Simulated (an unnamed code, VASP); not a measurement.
# Ge (Germanium) in two plane-wave programs, part 3 of 3

Aim: how closely do two programs agree when they are given the same cell, functional and k mesh? The structure shown is the end of the unnamed-code relaxation below.

VASP 6.6.1 and the unnamed code.

So far: Starting point; the unnamed code: relaxation, r2SCAN; VASP: single point, r2SCAN.

## (3) VASP: single point, r2SCAN (continued)

Level of this step: r2SCAN; plane waves and PAW (Ge_d) (VASP).

Numbers of over 12 decimals in the logs are rounded to 6 here.

OUTCAR, selected parts (step 3):

```text
ion  position               nearest neighbor table
   1  0.500  0.500  0.500-   2 2.44   2 2.44   2 2.44   2 2.44
   2  0.750  0.750  0.750-   1 2.44   1 2.44   1 2.44   1 2.44

  LATTYP: Found a body centered tetragonal cell.
 ALAT       =     3.9317715562
 C/A-ratio  =     1.4631331327

 Subroutine GETGRP returns: Found 16 space group operations
 (whereof  1 operations were pure point group operations)

The static configuration has the point symmetry C_1 .
 The point group associated with its full space group is D_4h.

   k-points           NKPTS =   1728   k-points in BZ     NKDIM =   1728   number of bands    NBANDS=     20

   dimension x,y,z NGX =    32 NGY =   32 NGZ =   30
   dimension x,y,z NGXF=    64 NGYF=   64 NGZF=   60

   ENCUT  =  550.0 eV  40.42 Ry    6.36 a.u.   7.65  7.65  7.52*2*pi/ulx,y,z

   NELECT =      28.0000    total number of electrons

 k-points in reciprocal lattice and weights: Points of the shifted mesh
   0.04166667  0.04166667  0.04166667       0.001
   0.04166667  0.04166667  0.12500000       0.001
   0.04166667  0.04166667  0.20833333       0.001
   0.04166667  0.04166667  0.29166667       0.001
   0.04166667  0.04166667  0.37500000       0.001
   0.04166667  0.04166667  0.45833333       0.001
   0.04166667  0.04166667  0.54166667       0.001
   0.04166667  0.04166667  0.62500000       0.001
   0.04166667  0.04166667  0.70833333       0.001
[...]
0.95833333  0.95833333  0.87500000       0.001
   0.95833333  0.95833333  0.95833333       0.001

 average (electrostatic) potential at core
       1 -79.2844       2 -79.2844

 E-fermi :   5.2536

 k-point     1 :       0.0417    0.0417    0.0417
  band No.  band energies     occupation
    ...
     10     -20.2440      2.00000
     11      -8.4434      2.00000
     12       4.3633      2.00000
     13       4.8583      2.00000
     14       5.0318      2.00000
     15       5.9901      0.00000
     16       7.7122      0.00000
     17       7.7243      0.00000
     18       7.9182      0.00000
     19      12.2220      0.00000
    ...

 k-point     2 :       0.0417    0.0417    0.1250
  band No.  band energies     occupation
    ...
     10     -20.2402      2.00000
     11      -8.3205      2.00000
     12       3.1751      2.00000
     13       4.2845      2.00000
     14       4.9605      2.00000
     15       6.5584      0.00000
     16       7.8434      0.00000
     17       7.9219      0.00000
     18       8.7527      0.00000
     19      12.8024      0.00000
    ...

 k-point     3 :       0.0417    0.0417    0.2083
  band No.  band energies     occupation
    ...
     10     -20.2305      2.00000
     11      -8.0210      2.00000
     12       1.4675      2.00000
     13       3.8406      2.00000
     14       4.6309      2.00000
     15       6.4400      0.00000
     16       8.3151      0.00000
     17       8.5825      0.00000
     18      10.0016      0.00000
     19      13.6105      0.00000
    ...

  Total        0.9066876      0.9066876      0.0723717      0.0000000      0.0000000      0.0000000
  in kB       32.6700346     32.6700346      2.6077180      0.0000000      0.0000000      0.0000000
  external PRESSURE =      22.6492624 kB  Pullay stress =       0.0000000 kB

  energy-cutoff  :      550.00
  volume of cell :       44.47
      direct lattice vectors                 reciprocal lattice vectors
     0.000000000  2.780182330  2.876352617    -0.179844320  0.179844320  0.173831260
     2.780182330  0.000000000  2.876352617     0.179844320 -0.179844320  0.173831260
     2.780182330  2.780182330  0.000000000     0.179844320  0.179844320 -0.173831260

 POSITION                                       TOTAL-FORCE (eV/Angst)
 -----------------------------------------------------------------------------------
      2.78005      2.78016      2.87624         0.000000      0.000000      0.000000
      4.17014      4.17025      4.31441        -0.000000     -0.000000     -0.000000
 -----------------------------------------------------------------------------------
    total drift:                               -0.000003     -0.000001     -0.000001

  FREE ENERGIE OF THE ION-ELECTRON SYSTEM (eV)
  ---------------------------------------------------
  free  energy   TOTEN  =       -27.7278474084 eV

  energy  without entropy=      -27.7278474084  energy(sigma->0) =      -27.72784741

 total charge
# of ion       s       p       d       tot
------------------------------------------
    1        1.103   1.310  10.026  12.439
    2        1.103   1.310  10.026  12.439
--------------------------------------------------
tot          2.206   2.620  20.051  24.878

[... 3 further parts left out ...]
```

The run ends at a pressure of 2.26 GPa.

## (4) Differences

Known differences besides the potentials themselves: VASP keeps PBE cores, the unnamed code makes them for the functional; the cutoff is 500 eV in the unnamed code and 550 eV in VASP; the unnamed code's pressure holds a Pulay correction, VASP's none. Total energies have different zeros and are not compared.

Both answers:

```csv
quantity,unnamed code,VASP,difference
pressure (GPa),2.02,2.26,-0.25
gap on the k mesh (eV),0.467,0.444,+0.023
```

A gap on the mesh is an upper bound, since the band edges may lie between its points.

## (5) Results

```yaml
difference_in_gap_on_the_k_mesh_single_point_r2scan: 0.023 eV
```

What this shows: The difference in gap on the k mesh is 0.023 eV (single point, r2SCAN), within the 0.08 eV picked in this series as the mark of a large difference. How closely two codes agree says nothing of how well the functional describes the real material.

What the underlying runs cost (r2SCAN, Ge, 2 atoms, k-mesh 12×12×12), on shared hosts:

| program | run | cutoff | hardware | wall time |
| --- | --- | --- | --- | --- |
| VASP | SCF | 550 eV | 2 MPI ranks of Intel Xeon Platinum 8375C at 2.90GHz (Ice Lake) | not given |
| unnamed code | cell relaxation | 500 eV | 4 threads of Arm Neoverse V2 | 26 s |

[Lines on the potential files, build, host, timing and source positions are cut from VASP's logs without a mark.]

[Logs are printed without paths, hosts, clocks, repeated set-up lines and the standing remarks that a program may print on its own settings, such as how far it seeks lower states.]

[Hosts, paths, dates, database ids (printed as entryN), source tags and the programs' standing remarks are cut or masked in the printed files.]

[VASP runs that did not converge can be left out without a line of their own.]
